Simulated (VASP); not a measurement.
# CeSiO4 (I4_1/amd) in VASP: settings compared

The runs below take CeSiO4 through electric field gradients, with PBE, r2SCAN.

Program: VASP 6.6.1. These are calculated values, not measurements. Logs are shortened: lines on timing, memory, paths and dates and some standing lists are left out, and cuts for length are marked.

**1. The structure**

The structure is tetragonal, space group I4_1/amd (No. 141). Conventional cell: a = 6.956 Å, b = 6.956 Å, c = 6.195 Å, α = 90.00°, β = 90.00°, γ = 90.00°. Ce (site symmetry -4m2) is surrounded by 8 O at 2.27 to 2.36 Å. Si (site symmetry -4m2) is surrounded by 4 O at 1.66 Å. O (site symmetry m) is surrounded by 1 Si at 1.66 Å.

**2. Electric field gradients, PBE**

The input, INCAR:

```
PREC = Accurate ; ENCUT = 520
EDIFF = 1E-8 ; ISMEAR = -1
SIGMA = 0.02 ; LREAL = False
LASPH = True ; NELM = 100
ALGO = Fast ; ISIF = 2
LWAVE = False ; LCHARG = False
GGA = PE ; LEFG = True
NBANDS = 52
```

The input, KPOINTS:

```
Automatic mesh
0
Gamma
  5 5 5
```

The input, POSCAR:

```
CeSiO4
1.0
   -3.4782000000      3.4782000000      3.0976500000
    3.4782000000     -3.4782000000      3.0976500000
    3.4782000000      3.4782000000     -3.0976500000
Ce Si O
2 2 8
Direct
    0.7500000000      0.2500000000      0.5000000000
    0.0000000000      0.0000000000      0.0000000000
    0.2500000000      0.7500000000      0.5000000000
    0.5000000000      0.5000000000      0.0000000000
    0.1441000000      0.3239000000      0.8202000000
    0.0739000000      0.7537000000      0.6798000000
    0.5037000000      0.3239000000      0.1798000000
    0.0739000000      0.3941000000      0.3202000000
    0.6059000000      0.9261000000      0.6798000000
    0.6761000000      0.8559000000      0.1798000000
    0.2463000000      0.9261000000      0.3202000000
    0.6761000000      0.4963000000      0.8202000000
```

Potentials or basis: VASP PAW PBE potentials, release 64 (Ce, Si, O).

On the command line:

```console
cat potpaw_PBE.64/Ce/POTCAR potpaw_PBE.64/Si/POTCAR potpaw_PBE.64/O/POTCAR > POTCAR
mpirun -np 1 vasp_std > vasp.out
```

OUTCAR:

```text
PREC = Accurate
   ENCUT = 520
   EDIFF = 1E-8
   ISMEAR = -1
   LREAL = False
   LASPH = True
   NELM = 100
   ISIF = 2
   GGA = PE

 ion  position               nearest neighbor table
   1  0.750  0.250  0.500-   5 2.27   7 2.27  10 2.27  12 2.27   8 2.36   9 2.36   6 2.36  11 2.36
                             3 3.10   3 3.10
   2  0.000  0.000  0.000-   6 2.27   8 2.27   9 2.27  11 2.27  10 2.36   5 2.36   7 2.36  12 2.36
                             4 3.10   4 3.10
   3  0.250  0.750  0.500-   6 1.66  11 1.66   9 1.66   8 1.66   1 3.10   1 3.10
   4  0.500  0.500  0.000-   7 1.66  12 1.66  10 1.66   5 1.66   2 3.10   2 3.10
   5  0.144  0.324  0.820-   4 1.66   1 2.27   2 2.36
   6  0.074  0.754  0.680-   3 1.66   2 2.27   1 2.36
   7  0.504  0.324  0.180-   4 1.66   1 2.27   2 2.36
   8  0.074  0.394  0.320-   3 1.66   2 2.27   1 2.36
   9  0.606  0.926  0.680-   3 1.66   2 2.27   1 2.36
  10  0.676  0.856  0.180-   4 1.66   1 2.27   2 2.36
  11  0.246  0.926  0.320-   3 1.66   2 2.27   1 2.36
  12  0.676  0.496  0.820-   4 1.66   1 2.27   2 2.36

  LATTYP: Found a body centered tetragonal cell.
 ALAT       =     6.9564000000
 C/A-ratio  =     0.8905899603

  Lattice vectors:

 A1 = (  -3.4782000000,   3.4782000000,   3.0976500000)
 A2 = (   3.4782000000,  -3.4782000000,   3.0976500000)
 A3 = (   3.4782000000,   3.4782000000,  -3.0976500000)

Analysis of symmetry for initial positions (statically):
=====================================================================
 Subroutine PRICEL returns:
 Original cell was already a primitive cell.

 Routine SETGRP: Setting up the symmetry group for a
 body centered tetragonal supercell.

 Subroutine GETGRP returns: Found 16 space group operations
 (whereof  8 operations were pure point group operations)
 out of a pool of 16 trial point group operations.

The static configuration has the point symmetry D_2d.
 The point group associated with its full space group is D_4h.

Analysis of symmetry for dynamics (positions and initial velocities):
=====================================================================
 Subroutine PRICEL returns:
 Original cell was already a primitive cell.

 Routine SETGRP: Setting up the symmetry group for a
 body centered tetragonal supercell.

 Subroutine GETGRP returns: Found 16 space group operations
 (whereof  8 operations were pure point group operations)
 out of a pool of 16 trial point group operations.

The dynamic configuration has the point symmetry D_2d.
 The point group associated with its full space group is D_4h.

 Subroutine INISYM returns: Found 16 space group operations
 (whereof  8 operations are pure point group operations),
 and found     1 'primitive' translations

----------------------------------------------------------------------------------------

                                     Primitive cell

  volume of cell :     149.8999

  direct lattice vectors                    reciprocal lattice vectors
    -3.478200000  3.478200000  3.097650000     0.000000000  0.143752516  0.161412684
     3.478200000 -3.478200000  3.097650000     0.143752516  0.000000000  0.161412684
     3.478200000  3.478200000 -3.097650000     0.143752516  0.143752516  0.000000000

  length of vectors
     5.813018665  5.813018665  5.813018665     0.216145415  0.216145415  0.203296757

  position of ions in fractional coordinates (direct lattice)
     0.750000000  0.250000000  0.500000000
     0.000000000  0.000000000  0.000000000
     0.250000000  0.750000000  0.500000000
     0.500000000  0.500000000  0.000000000
     0.144100000  0.323900000  0.820200000
     0.073900000  0.753700000  0.679800000
     0.503700000  0.323900000  0.179800000
     0.073900000  0.394100000  0.320200000
     0.605900000  0.926100000  0.679800000
     0.676100000  0.855900000  0.179800000
     0.246300000  0.926100000  0.320200000
     0.676100000  0.496300000  0.820200000

  ion indices of the primitive-cell ions
   primitive index   ion index
[... 102 lines left out ...]
   GGA     = PE    functional components
   LHFCALC =     F    Hartree Fock is set to
   AEXX    =    0.0000 exact exchange contribution
   IVDW    =     0    specifies the selected vdW correction
   LEPSILON=     F    determine dielectric tensor
   LRPA    =     F    only Hartree local field effects (RPA)
 non-spin polarized calculation
 RMM-DIIS sequential band-by-band and
  energy-cutoff  :      520.00
  volume of cell :      149.90
 maximum number of plane-waves:      4058
 NGX is ok and might be reduce to    48
   NGX = 21   NGY = 21   NGZ = 21

 number of electron      80.0000000 magnetization

 Free energy of the ion-electron system (eV)
  ---------------------------------------------------
  ext. energy  EPLUGINS =         0.00000000
  ---------------------------------------------------
  free energy    TOTEN  =       -99.25911256 eV

  energy without entropy =      -99.25911256  energy(sigma->0) =      -99.25911256

 E-fermi :   4.2242     XC(G=0): -10.5774

 val. band max:        3.7451762675   @ k =   0.4000  -0.0000   0.0000
 cond. band min:       5.4828258755   @ k =  -0.2000  -0.2000   0.2000
 fundamental gap:      1.7376496080
 Fermi energy:         4.2241970791

 k-point     1 :       0.0000    0.0000    0.0000
  band No.  band energies     occupation
      1     -28.7386      2.00000
      2     -28.5861      2.00000
      3     -14.5914      2.00000
      4     -14.4535      2.00000
      5     -14.4269      2.00000
      6     -14.4269      2.00000
[... 979 lines left out ...]
     51       6.0015      0.00000
     52       6.0525      0.00000

------------------------ aborting loop because EDIFF is reached ----------------------------------------

  FORCE on cell =-STRESS in cart. coord.  units (eV):
  Direction    XX          YY          ZZ          XY          YZ          ZX
  --------------------------------------------------------------------------------------
  -------------------------------------------------------------------------------------
  Total        5.6431196      5.6431196      5.8652500      0.0000000     -0.0000000      0.0000000
  in kB       60.3154264     60.3154264     62.6896254      0.0000000     -0.0000000      0.0000000
  external PRESSURE =      61.1068261 kB  Pullay stress =       0.0000000 kB

 VOLUME and BASIS-vectors are now :
 -----------------------------------------------------------------------------
  energy-cutoff  :      520.00
  volume of cell :      149.90
      direct lattice vectors                 reciprocal lattice vectors
    -3.478200000  3.478200000  3.097650000     0.000000000  0.143752516  0.161412684
     3.478200000 -3.478200000  3.097650000     0.143752516  0.000000000  0.161412684
     3.478200000  3.478200000 -3.097650000     0.143752516  0.143752516  0.000000000

 POSITION                                       TOTAL-FORCE (eV/Angst)
 -----------------------------------------------------------------------------------
      0.00000      3.47820      1.54882        -0.000000      0.000000      0.000000
      0.00000      0.00000      0.00000        -0.000000      0.000000      0.000000
      3.47820      0.00000      1.54882        -0.000000      0.000000      0.000000
      0.00000      0.00000      3.09765        -0.000000      0.000000      0.000000
      3.47820      2.22744     -1.09099        -0.000000      0.534852      0.921992
      4.72896      0.00000      0.45783        -0.534852      0.000000      0.921992
     -0.00000      1.25076      2.00666        -0.000000     -0.534852      0.921992
      2.22744      0.00000      0.45783         0.534852      0.000000      0.921992
      3.47820      1.25076      2.63982        -0.000000     -0.534852     -0.921992
      1.25076     -0.00000      4.18864        -0.534852      0.000000     -0.921992
      3.47820     -1.25076      2.63982        -0.000000      0.534852     -0.921992
      2.22744      3.47820      1.09099         0.534852      0.000000     -0.921992
 -----------------------------------------------------------------------------------
    total drift:                                0.000000      0.000000     -0.000000

  FREE ENERGIE OF THE ION-ELECTRON SYSTEM (eV)
  ---------------------------------------------------
  free  energy   TOTEN  =       -99.2591125610 eV

  energy  without entropy=      -99.2591125610  energy(sigma->0) =      -99.25911256

 Electric field gradients (V/A^2)
---------------------------------------------------------------------
 ion       V_xx      V_yy      V_zz      V_xy      V_xz      V_yz
---------------------------------------------------------------------
   1      18.301    18.301   -36.602    -0.000    -0.000    -0.000
   2      18.301    18.301   -36.602    -0.000    -0.000    -0.000
   3      12.002    12.002   -24.003     0.000     0.000     0.000
   4      12.002    12.002   -24.003     0.000     0.000     0.000
   5     -30.390    14.153    16.237     0.001     0.001    30.272
   6      14.153   -30.390    16.237     0.001   -30.270     0.001
   7     -30.390    14.153    16.237     0.001     0.001   -30.270
   8      14.153   -30.390    16.237     0.001    30.272     0.001
   9     -30.390    14.153    16.237     0.001     0.001    30.272
  10      14.153   -30.390    16.237     0.001    30.272     0.001
  11     -30.390    14.153    16.237     0.001     0.001   -30.270
  12      14.153   -30.390    16.237     0.001   -30.270     0.001
---------------------------------------------------------------------

 Electric field gradients after diagonalization (V/A^2)
 (convention: |V_zz| > |V_xx| > |V_yy|)
----------------------------------------------------------------------
 ion       V_xx      V_yy      V_zz     asymmetry (V_yy - V_xx)/ V_zz
----------------------------------------------------------------------
   1      18.301    18.301   -36.602       0.000
   2      18.301    18.301   -36.602       0.000
   3      12.002    12.001   -24.003       0.000
   4      12.002    12.001   -24.003       0.000
   5     -30.390   -15.095    45.485       0.336
   6     -30.390   -15.093    45.483       0.336
   7     -30.390   -15.093    45.483       0.336
   8     -30.390   -15.095    45.485       0.336
   9     -30.390   -15.095    45.485       0.336
  10     -30.390   -15.095    45.485       0.336
  11     -30.390   -15.093    45.483       0.336
  12     -30.390   -15.093    45.483       0.336
----------------------------------------------------------------------

           NMR quadrupolar parameters

 Cq : quadrupolar parameter    Cq=e*Q*V_zz/h
 eta: asymmetry parameters     (V_yy - V_xx)/ V_zz
 Q  : nuclear electric quadrupole moment in mb (millibarn)
----------------------------------------------------------------------
 ion       Cq(MHz)       eta       Q (mb)
----------------------------------------------------------------------
   1      -0.089       0.000       1.000
   2      -0.089       0.000       1.000
   3      -0.058       0.000       1.000
   4      -0.058       0.000       1.000
   5       0.110       0.336       1.000
   6       0.110       0.336       1.000
   7       0.110       0.336       1.000
   8       0.110       0.336       1.000
   9       0.110       0.336       1.000
  10       0.110       0.336       1.000
  11       0.110       0.336       1.000
  12       0.110       0.336       1.000
----------------------------------------------------------------------
```

Run time: 15 min. Hardware: 1 thread of AMD EPYC 9R45 (Zen 5), shared host; peak memory 0.37 GiB.

Results:

* Free energy: -99.2591 eV
* Pressure: 6.1 GPa
* Largest force: 1.066 eV/Å
* Band gap on the k mesh: 1.74 eV, indirect (least direct gap 1.78 eV)

Forces on the atoms (eV/Å):
```
Ce   0.000  0.000  0.000
Ce   0.000  0.000  0.000
Si   0.000  0.000  0.000
Si   0.000  0.000  0.000
O    0.000  0.535  0.922
O   -0.535  0.000  0.922
O    0.000 -0.535  0.922
O    0.535  0.000  0.922
O    0.000 -0.535 -0.922
O   -0.535  0.000 -0.922
O    0.000  0.535 -0.922
O    0.535  0.000 -0.922
```

Stress tensor (GPa, compression positive):
```
6.03 0.00 0.00
0.00 6.03 0.00
0.00 0.00 6.27
```

Electric field gradients, principal values (V/Å²):
```csv
atom,Vxx,Vyy,Vzz
1 Ce,18.301,18.301,-36.602
2 Ce,18.301,18.301,-36.602
3 Si,12.001,12.002,-24.003
4 Si,12.001,12.002,-24.003
5 O,-15.095,-30.390,45.485
6 O,-15.093,-30.390,45.483
7 O,-15.093,-30.390,45.483
8 O,-15.095,-30.390,45.485
9 O,-15.095,-30.390,45.485
10 O,-15.095,-30.390,45.485
11 O,-15.093,-30.390,45.483
12 O,-15.093,-30.390,45.483
```

Caveat: spin-orbit coupling is left out, which moves the levels of the heavy elements; an odd mesh through Γ misses points on the zone boundary, where band edges often lie; without U or exact exchange the f levels are misplaced, which can shift volumes; forces of over 1 eV/Å show positions far from the minimum, so gaps and moduli don't describe the material at rest. As with any semilocal functional, this PBE gap is likely too small.

(Continued in part 2 of 2.)
